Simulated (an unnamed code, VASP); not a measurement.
# PtS2: VASP beside the unnamed code, part 2 of 2

One calculation is typed for both programs; each brings its own data sets. How far apart do they land? Of the first pair: The structure shown is the start of the unnamed-code relaxation below; VASP solves that cell, so the two are compared at the walk's first step.

VASP 6.6.1 and the unnamed code.

So far: Starting point; the unnamed code: relaxation, PBE; VASP: single point, PBE, start cell, pair 1.

**3. VASP: single point, PBE, start cell, pair 1 (continued)**

Level of this step: PBE; plane waves and PAW (Pt, S) (VASP).

Numbers of over 12 decimals in the logs are rounded to 6 here.

From OUTCAR (step 3):

```text
ion  position               nearest neighbor table
   1  0.333  0.667  0.325-   3 2.32   2 2.32   2 2.32   3 2.32   3 2.32   2 2.32
   2  0.000  0.000  0.366-   1 2.32   1 2.32   1 2.32
   3  0.667  0.333  0.284-   1 2.32   1 2.32   1 2.32

  LATTYP: Found a hexagonal cell.
 ALAT       =     3.4565850000
 C/A-ratio  =     8.2446996096

 Subroutine GETGRP returns: Found 12 space group operations
 (whereof  6 operations were pure point group operations)

The static configuration has the point symmetry C_3v.
 The point group associated with its full space group is D_3d.

 Found     12 irreducible k-points:

   k-points           NKPTS =     12   k-points in BZ     NKDIM =     12   number of bands    NBANDS=     17

   dimension x,y,z NGX =    24 NGY =   24 NGZ =  192
   dimension x,y,z NGXF=    48 NGYF=   48 NGZF=  384

   ENCUT  =  400.0 eV  29.40 Ry    5.42 a.u.   5.64  5.64 46.47*2*pi/ulx,y,z

   NELECT =      22.0000    total number of electrons

 k-points in reciprocal lattice and weights: Automatic mesh
   0.00000000  0.00000000  0.00000000       0.012
   0.11111111  0.00000000  0.00000000       0.074
   0.22222222  0.00000000  0.00000000       0.074
   0.33333333  0.00000000  0.00000000       0.074
   0.44444444  0.00000000  0.00000000       0.074
   0.11111111  0.11111111  0.00000000       0.074
   0.22222222  0.11111111  0.00000000       0.148
   0.33333333  0.11111111  0.00000000       0.148
   0.44444444  0.11111111  0.00000000       0.074
   0.22222222  0.22222222  0.00000000       0.074
   0.33333333  0.22222222  0.00000000       0.148
   0.33333333  0.33333333  0.00000000       0.025

 dipolmoment           0.000000      0.000000     -0.000001 electrons x Angstroem

 average (electrostatic) potential at core
       1 -78.4901       2 -95.2761       3 -95.2761

 E-fermi :  -3.0020

 k-point     1 :       0.0000    0.0000    0.0000
  band No.  band energies     occupation
    ...
      7      -7.3627      2.00000
      8      -4.8222      2.00000
      9      -4.7590      2.00000
     10      -4.3153      2.00000
     11      -4.3153      2.00000
     12      -0.3138      0.00000
     13      -0.3138      0.00000
     14       1.5525      0.00000
     15       1.5783      0.00000
     16       2.2810      0.00000
    ...

 k-point     2 :       0.1111    0.0000    0.0000
  band No.  band energies     occupation
    ...
      7      -7.4927      2.00000
      8      -5.4396      2.00000
      9      -4.5495      2.00000
     10      -4.2426      2.00000
     11      -4.0302      2.00000
     12      -1.1368      0.00000
     13      -0.5655      0.00000
     14       1.8500      0.00000
     15       1.9243      0.00000
     16       2.4967      0.00000
    ...

 k-point     3 :       0.2222    0.0000    0.0000
  band No.  band energies     occupation
    ...
      7      -7.6734      2.00000
      8      -6.1153      2.00000
      9      -4.3538      2.00000
     10      -4.2623      2.00000
     11      -4.1239      2.00000
     12      -2.0260      0.00000
     13      -0.8562      0.00000
     14       2.3659      0.00000
     15       2.5906      0.00000
     16       2.8700      0.00000
    ...

  Total        6.3284489      6.3284514      4.1049455     -0.0000011      0.0000000      0.0000000
  in kB       34.3843315     34.3843448     22.3033810     -0.0000057      0.0000000      0.0000000
  external PRESSURE =      30.3573525 kB  Pullay stress =       0.0000000 kB

  energy-cutoff  :      400.00
  volume of cell :      294.88
      direct lattice vectors                 reciprocal lattice vectors
     3.456585000  0.000000000  0.000000000     0.289302881  0.167029112  0.000000000
    -1.728293000  2.993491000  0.000000000     0.000000000  0.334058128  0.000000000
     0.000000000  0.000000000 28.498505000     0.000000000  0.000000000  0.035089560

 POSITION                                       TOTAL-FORCE (eV/Angst)
 -----------------------------------------------------------------------------------
     -0.00000      1.99566      9.26550        -0.000000      0.000000      0.000000
      0.00000      0.00000     10.44013         0.000000     -0.000000      1.758149
      1.72829      0.99783      8.09087        -0.000000     -0.000000     -1.758149
 -----------------------------------------------------------------------------------
    total drift:                               -0.000385      0.000294     -0.000023

  FREE ENERGIE OF THE ION-ELECTRON SYSTEM (eV)
  ---------------------------------------------------
  free  energy   TOTEN  =       -15.1732632879 eV

  energy  without entropy=      -15.1732632867  energy(sigma->0) =      -15.17326329

 vacuum level on the upper side and lower side of the slab         2.280         2.280

 total charge
# of ion       s       p       d       tot
------------------------------------------
    1        0.755   0.935   8.066   9.756
    2        1.355   2.339   0.000   3.694
    3        1.355   2.339   0.000   3.694
--------------------------------------------------
tot          3.465   5.613   8.066  17.144

[... 3 further parts left out ...]
```

**4. Comparison**

Known differences besides the potentials themselves: the unnamed code cuts the interaction across the vacuum, VASP repeats the sheet with a dipole correction (LDIPOL); the data sets hold 30 valence electrons in the unnamed code (on its default PAW (the set named soft_2) files) and 22 in VASP; the cutoff is 420 eV in the unnamed code and 400 eV in VASP. Total energies have different zeros and are not compared.

Forces (eV/Å; atoms numbered as in POSCAR):

```
atom       unnamed x, y, z          VASP x, y, z
 Pt1   0.000, 0.000, 0.000   0.000, 0.000, 0.000
  S2   0.000, 0.000, 1.808   0.000, 0.000, 1.758
  S3  0.000, 0.000, -1.808  0.000, 0.000, -1.758
```

The forces differ by 23 meV/Å r.m.s., which is 2.8 % of the r.m.s. force of 0.829 eV/Å (both taken over all components). Where the cell holds vacuum, a pressure given here is an average over it and none of the material.

**5. The unnamed code: relaxation, PBE**

This run makes the geometry at which the two programs are then compared.

The structure compared here is the end of the unnamed-code relaxation.

This is the run of step 2 again, met here at its other cell.

**6. VASP: single point, PBE, relaxed cell, pair 2**

The same cell, functional, mesh and smearing now go to VASP, with its own data sets.

Contents of INCAR:

```
SYSTEM = PtS2
PREC = Accurate
ENCUT = 400
EDIFF = 1E-06
NELM = 120
ISMEAR = -1
SIGMA = 0.05
LREAL = .FALSE.
ALGO = Normal
GGA = PE
NBANDS = 17
LASPH = .TRUE.
LORBIT = 11
LWAVE = .FALSE.
LCHARG = .FALSE.
ISIF = 2
LDIPOL = .TRUE.
IDIPOL = 3
DIPOL = 0.5 0.5 0.325
LVHAR = .TRUE.
GGA_COMPAT = .FALSE.
EFERMI = MIDGAP
NELMDL = -8
KPAR = 2
```

Contents of POSCAR:

```
PtS2
1.0
    3.5751625459     -0.0000000030      0.0000000000
   -1.7875812704      3.0961815889      0.0000000000
    0.0000000000      0.0000000000     28.4985054004
Pt S
1 2
Direct
    0.3333333333      0.6666666667      0.3251223133
    0.0000000000      0.0000000000      0.3682206465
    0.6666666667      0.3333333333      0.2820239800
```

Contents of KPOINTS:

```
Automatic mesh
0
Gamma
9 9 1
0 0 0
```

Potentials, in the order of the species: Pt and S (PBE family, release 64).

Command:

```console
mpirun -np 2 vasp_std
```

Log:

```text
[... set-up lines as in an earlier step ...]
 entering main loop
       N       E                     dE             d eps       ncg     rms          rms(c)
DAV:   1     0.161596105841E+03    0.16160E+03   -0.62350E+03   408   0.746E+02
DAV:   2     0.186580363418E+01   -0.15973E+03   -0.14945E+03   649   0.155E+02
DAV:   3    -0.164687213327E+02   -0.18335E+02   -0.18218E+02   489   0.684E+01
DAV:   4    -0.168306880342E+02   -0.36197E+00   -0.36149E+00   597   0.113E+01
[...]
DAV:  20    -0.154576528412E+02    0.74857E-05   -0.21570E-05   500   0.224E-02    0.392E-02
DAV:  21    -0.154576542204E+02   -0.13792E-05   -0.72788E-06   526   0.132E-02    0.608E-03
DAV:  22    -0.154576549609E+02   -0.74052E-06   -0.23186E-07   456   0.282E-03
   1 F= -.15457655E+02 E0= -.15457655E+02  d E =-.739682E-08
```

From OUTCAR (step 6):

```text
  Total       -0.1665870     -0.1665870     -0.1107193      0.0000000      0.0000000      0.0000000
  in kB       -0.8460723     -0.8460723     -0.5623278      0.0000000      0.0000000      0.0000000
  external PRESSURE =      -0.7514908 kB  Pullay stress =       0.0000000 kB

 POSITION                                       TOTAL-FORCE (eV/Angst)
 -----------------------------------------------------------------------------------
      0.00000      2.06412      9.26550         0.000000      0.000000     -0.000000
      0.00000      0.00000     10.49374        -0.000000      0.000000     -0.034947
      1.78758      1.03206      8.03726         0.000000      0.000000      0.034947
 -----------------------------------------------------------------------------------
    total drift:                               -0.000000      0.000000      0.000048

  FREE ENERGIE OF THE ION-ELECTRON SYSTEM (eV)
  ---------------------------------------------------
  free  energy   TOTEN  =       -15.4576549609 eV

  energy  without entropy=      -15.4576549535  energy(sigma->0) =      -15.45765496

[... 1 part as in an earlier step ...]

[... 2 further parts left out ...]
[key lines of the parts left out:]
E-fermi :  -3.3285
```

**7. Side by side**

What differs besides the data sets and the points named for the pairs above, as far as they apply: the data sets hold 30 valence electrons in the unnamed code (on its default PAW (the set named soft_2) files) and 22 in VASP. Total energies have different zeros and are not compared.

Both answers:

```
              quantity  unnamed  VASP  difference
gap on the k mesh (eV)   1.812  1.814      -0.002
```

The largest component of a force difference here is 37 meV/Å. A gap on the mesh is an upper bound, since the band edges may lie between its points; neither run holds spin-orbit coupling, which can move the band edges of a compound of Pt. Where the cell holds vacuum, a pressure given here is an average over it and none of the material.

**8. Outcome**

* r.m.s. force difference (single point, PBE, start cell, pair 1): 2.8 % of the r.m.s. force
* r.m.s. force difference (single point, PBE, relaxed cell, pair 2): 17 meV/Å

In words: The r.m.s. force difference is 17 meV/Å (single point, PBE, relaxed cell, pair 2), beyond the 12 meV/Å picked in this series as the mark of a large difference. The data sets hold unlike numbers of valence electrons (30 in the unnamed code and 22 in VASP), so part of the differences may come from the potentials. What causes the difference of the single point, PBE, relaxed cell, pair 2 pair stays open here. Such differences can come from data sets, numerical settings and the points named under the comparisons, not from the functional's error against experiment.

[Lines on the potential files, build, host, timing and source positions are cut from VASP's logs without a mark.]

[Logs are printed without paths, hosts, clocks, repeated set-up lines and the standing remarks that a program may print on its own settings, such as how far it seeks lower states.]

[Hosts, paths, dates, database ids (printed as entryN), source tags and the programs' standing remarks are cut or masked in the printed files.]

[VASP runs that did not converge can be left out without a line of their own.]
